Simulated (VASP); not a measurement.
# ReOs (P-6m2) in VASP: single point with PBEsol

Aim: the single point of ReOs with PBEsol.

All numbers are computed with VASP 6.6.1; they aren't measurements. Logs are shortened: lines on timing, memory, paths and dates and some standing lists are left out, and cuts for length are marked.

## Step 1: The cell of the first run

The structure is hexagonal, space group P-6m2 (No. 187). Conventional cell: a = 2.757 Å, b = 2.757 Å, c = 4.382 Å, α = 90.00°, β = 90.00°, γ = 120.00°. Re (site symmetry -6m2) has 6 Os at 2.71 Å and 6 Re at 2.76 Å within 3.6 Å. Within 3.6 Å of Os (site symmetry -6m2) lie 6 Re at 2.71 Å and 6 Os at 2.76 Å.

## Step 2: Single point, PBEsol, non-collinear spin, zero start, spin-orbit coupling

INCAR

```
SYSTEM = ReOs
PREC     = Accurate       ! precision mode
ENCUT    = 520            ! plane-wave cutoff, eV
EDIFF    = 1E-6           ! SCF threshold, eV
ISMEAR   = -1             ! smearing method
SIGMA    = 0.05           ! smearing width, eV
LREAL    = .False.        ! projectors in reciprocal space
LASPH    = .True.         ! aspherical terms in the spheres
NELM     = 150            ! most SCF steps
ALGO     = Normal         ! electronic algorithm
ISIF     = 2              ! what is computed and relaxed
LWAVE    = .False.        ! write WAVECAR
LCHARG   = .False.        ! write CHGCAR
MAGMOM   = 0 0 0 0 0 0    ! initial moments
LORBIT   = 11             ! projections on sites
LSORBIT  = .True.         ! spin-orbit coupling
GGA_COMPAT= .False.      
LORBMOM  = .True.       
LMAXMIX  = 4              ! l up to which the mixer works
GGA      = PS             ! functional
NBANDS   = 27             ! bands
```

KPOINTS

```
Automatic mesh
0
Gamma
  9 9 5
  0 0 0
```

POSCAR

```
ReOs
1.0
    2.7573303527      0.0000000000      0.0000000000
   -1.3786651764      2.3879181321      0.0000000000
    0.0000000000      0.0000000000      4.3824281800
Re Os
1 1
Direct
    0.6666666700      0.3333333300      0.5000000000
    0.0000000000      0.0000000000      0.0000000000
```

Potentials or basis: VASP PAW PBE potentials, release 64 (Re, Os).

Run with:

```
cat potpaw_PBE.64/Re/POTCAR potpaw_PBE.64/Os/POTCAR > POTCAR
mpirun -np 1 vasp_ncl > vasp.out
```

OUTCAR:

```text
SYSTEM = ReOs
   PREC = Accurate
   ENCUT = 520
   EDIFF = 1E-6
   ISMEAR = -1
   LREAL = .False.
   LASPH = .True.
   NELM = 150
   ISIF = 2
   LORBIT = 11
   LSORBIT = .True.
   GGA = PS

 ion  position               nearest neighbor table
   1  0.667  0.333  0.500-   2 2.71   2 2.71   2 2.71   2 2.71   2 2.71   2 2.71
   2  0.000  0.000  0.000-   1 2.71   1 2.71   1 2.71   1 2.71   1 2.71   1 2.71

  LATTYP: Found a hexagonal cell.
 ALAT       =     2.7573303527
 C/A-ratio  =     1.5893736402

  Lattice vectors:

 A1 = (   2.7573303527,   0.0000000000,   0.0000000000)
 A2 = (  -1.3786651764,   2.3879181321,   0.0000000000)
 A3 = (   0.0000000000,   0.0000000000,   4.3824281800)

Analysis of symmetry for initial positions (statically):
=====================================================================
 Subroutine PRICEL returns:
 Original cell was already a primitive cell.

 Routine SETGRP: Setting up the symmetry group for a
 hexagonal supercell.

 Subroutine GETGRP returns: Found 12 space group operations
 (whereof 12 operations were pure point group operations)
 out of a pool of 24 trial point group operations.

The static configuration has the point symmetry D_3h.

Analysis of symmetry for dynamics (positions and initial velocities):
=====================================================================
 Subroutine PRICEL returns:
 Original cell was already a primitive cell.

 Routine SETGRP: Setting up the symmetry group for a
 hexagonal supercell.

 Subroutine GETGRP returns: Found 12 space group operations
 (whereof 12 operations were pure point group operations)
 out of a pool of 24 trial point group operations.

The dynamic configuration has the point symmetry D_3h.

Analysis of structural, dynamic, and magnetic symmetry:
=====================================================================
 Subroutine PRICEL returns:
 Original cell was already a primitive cell.

 Routine SETGRP: Setting up the symmetry group for a
 hexagonal supercell.

 Subroutine GETGRP returns: Found 12 space group operations
 (whereof 12 operations were pure point group operations)
 out of a pool of 24 trial point group operations.

The overall configuration has the point symmetry D_3h.

 Subroutine INISYM returns: Found 12 space group operations
 (whereof 12 operations are pure point group operations),
 and found     1 'primitive' translations

----------------------------------------------------------------------------------------

[... 897 lines left out ...]
 -----------------------------------------------------------------------------------
    total drift:                               -0.000000      0.000000     -0.000000

  FREE ENERGIE OF THE ION-ELECTRON SYSTEM (eV)
  ---------------------------------------------------
  free  energy   TOTEN  =       -26.4200597383 eV

  energy  without entropy=      -26.4034285580  energy(sigma->0) =      -26.41174415

 orbital moment (x)

 # of ion     p       d       tot
 ----------------------------------------
  1        -0.000  -0.000  -0.000
  2        -0.000  -0.000  -0.000
 ----------------------------------------
           -0.000  -0.000  -0.000

 orbital moment (y)

 # of ion     p       d       tot
 ----------------------------------------
  1        -0.000   0.000   0.000
  2         0.000  -0.000  -0.000
 ----------------------------------------
            0.000   0.000   0.000

 orbital moment (z)

 # of ion     p       d       tot
 ----------------------------------------
  1         0.000   0.000   0.000
  2         0.000   0.000   0.000
 ----------------------------------------
            0.000   0.000   0.000

 Spin-Orbit-Coupling matrix elements

 Ion:    1  E_soc:     -0.6500176
 l=   1
     0.0000000    -0.0425107    -0.0430376
    -0.0425107     0.0000000    -0.0425107
    -0.0430376    -0.0425107     0.0000000
 l=   2
     0.0000000    -0.0128721     0.0000000    -0.0128721    -0.0553842
    -0.0128721     0.0000000    -0.0388206    -0.0124359    -0.0128721
     0.0000000    -0.0388206     0.0000000    -0.0388206     0.0000000
    -0.0128721    -0.0124359    -0.0388206     0.0000000    -0.0128721
    -0.0553842    -0.0128721     0.0000000    -0.0128721     0.0000000
 l=   3
     0.0000000     0.0000000     0.0000000     0.0000000     0.0000000     0.0000000     0.0000000
     0.0000000     0.0000000     0.0000000     0.0000000     0.0000000     0.0000000     0.0000000
     0.0000000     0.0000000     0.0000000     0.0000000     0.0000000     0.0000000     0.0000000
     0.0000000     0.0000000     0.0000000     0.0000000     0.0000000     0.0000000     0.0000000
     0.0000000     0.0000000     0.0000000     0.0000000     0.0000000     0.0000000     0.0000000
     0.0000000     0.0000000     0.0000000     0.0000000     0.0000000     0.0000000     0.0000000
     0.0000000     0.0000000     0.0000000     0.0000000     0.0000000     0.0000000     0.0000000

 Ion:    2  E_soc:     -0.6974936
 l=   1
     0.0000000    -0.0455785    -0.0444523
    -0.0455785     0.0000000    -0.0455785
    -0.0444523    -0.0455785     0.0000000
 l=   2
     0.0000000    -0.0144439     0.0000000    -0.0144439    -0.0569396
    -0.0144439     0.0000000    -0.0415610    -0.0153003    -0.0144439
     0.0000000    -0.0415610     0.0000000    -0.0415610     0.0000000
    -0.0144439    -0.0153003    -0.0415610     0.0000000    -0.0144439
    -0.0569396    -0.0144439     0.0000000    -0.0144439     0.0000000
 l=   3
     0.0000000     0.0000000     0.0000000     0.0000000     0.0000000     0.0000000     0.0000000
     0.0000000     0.0000000     0.0000000     0.0000000     0.0000000     0.0000000     0.0000000
     0.0000000     0.0000000     0.0000000     0.0000000     0.0000000     0.0000000     0.0000000
     0.0000000     0.0000000     0.0000000     0.0000000     0.0000000     0.0000000     0.0000000
     0.0000000     0.0000000     0.0000000     0.0000000     0.0000000     0.0000000     0.0000000
     0.0000000     0.0000000     0.0000000     0.0000000     0.0000000     0.0000000     0.0000000
     0.0000000     0.0000000     0.0000000     0.0000000     0.0000000     0.0000000     0.0000000

 total charge

# of ion       s       p       d       tot
------------------------------------------
    1        0.618   0.708   4.809   6.135
    2        0.660   0.784   6.000   7.445
--------------------------------------------------
tot          1.278   1.493  10.809  13.580

 magnetization (x)

# of ion       s       p       d       tot
------------------------------------------
    1        0.000   0.000   0.000   0.000
    2        0.000  -0.000   0.000  -0.000
--------------------------------------------------
tot          0.000   0.000   0.000   0.000

 magnetization (y)

# of ion       s       p       d       tot
------------------------------------------
    1        0.000   0.000   0.000   0.000
    2        0.000   0.000  -0.000  -0.000
--------------------------------------------------
tot          0.000   0.000  -0.000  -0.000

 magnetization (z)

# of ion       s       p       d       tot
------------------------------------------
    1        0.000  -0.000   0.000   0.000
    2       -0.000   0.000   0.000   0.000
--------------------------------------------------
tot          0.000   0.000   0.000   0.000
```

stdout:

```text
POSCAR found type information on POSCAR ReOs
 POSCAR found :  2 types and       2 ions
 scaLAPACK will be used
 -----------------------------------------------------------------------------
|                                                                             |
|                                                                             |
|     You enforced a specific xc type in the INCAR file but a different       |
|     I HOPE YOU KNOW WHAT YOU ARE DOING!                                     |
|                                                                             |
 -----------------------------------------------------------------------------

 LDA part: xc-table for (Slater+PW92), standard interpolation
 POSCAR, INCAR and KPOINTS ok, starting setup
 FFT: planning ... GRIDC
 FFT: planning ... GRID_SOFT
 FFT: planning ... GRID
 WAVECAR not read
 entering main loop
```

Wall time 2 min (1 thread of Intel Xeon Platinum 8488C (Sapphire Rapids), shared host); peak memory 0.27 GiB.

Results:

```
Free energy                                           : -26.4201 eV
Pressure                                              : -5.8 GPa
Net moment                                            : 0.00 μB per cell
Valence electrons inside the program's atomic spheres : Re 6.13; Os 7.45
```

Stress tensor (GPa, compression positive):
```
-5.44  0.00  0.00
 0.00 -5.44  0.00
 0.00  0.00 -6.51
```

Moments on the atoms (μB; x, y, z):
```
Re  0.00 0.00 0.00
Os  0.00 0.00 0.00
```

Caveat: the PAW data sets were made with another functional, which shifts forces and pressure a little.
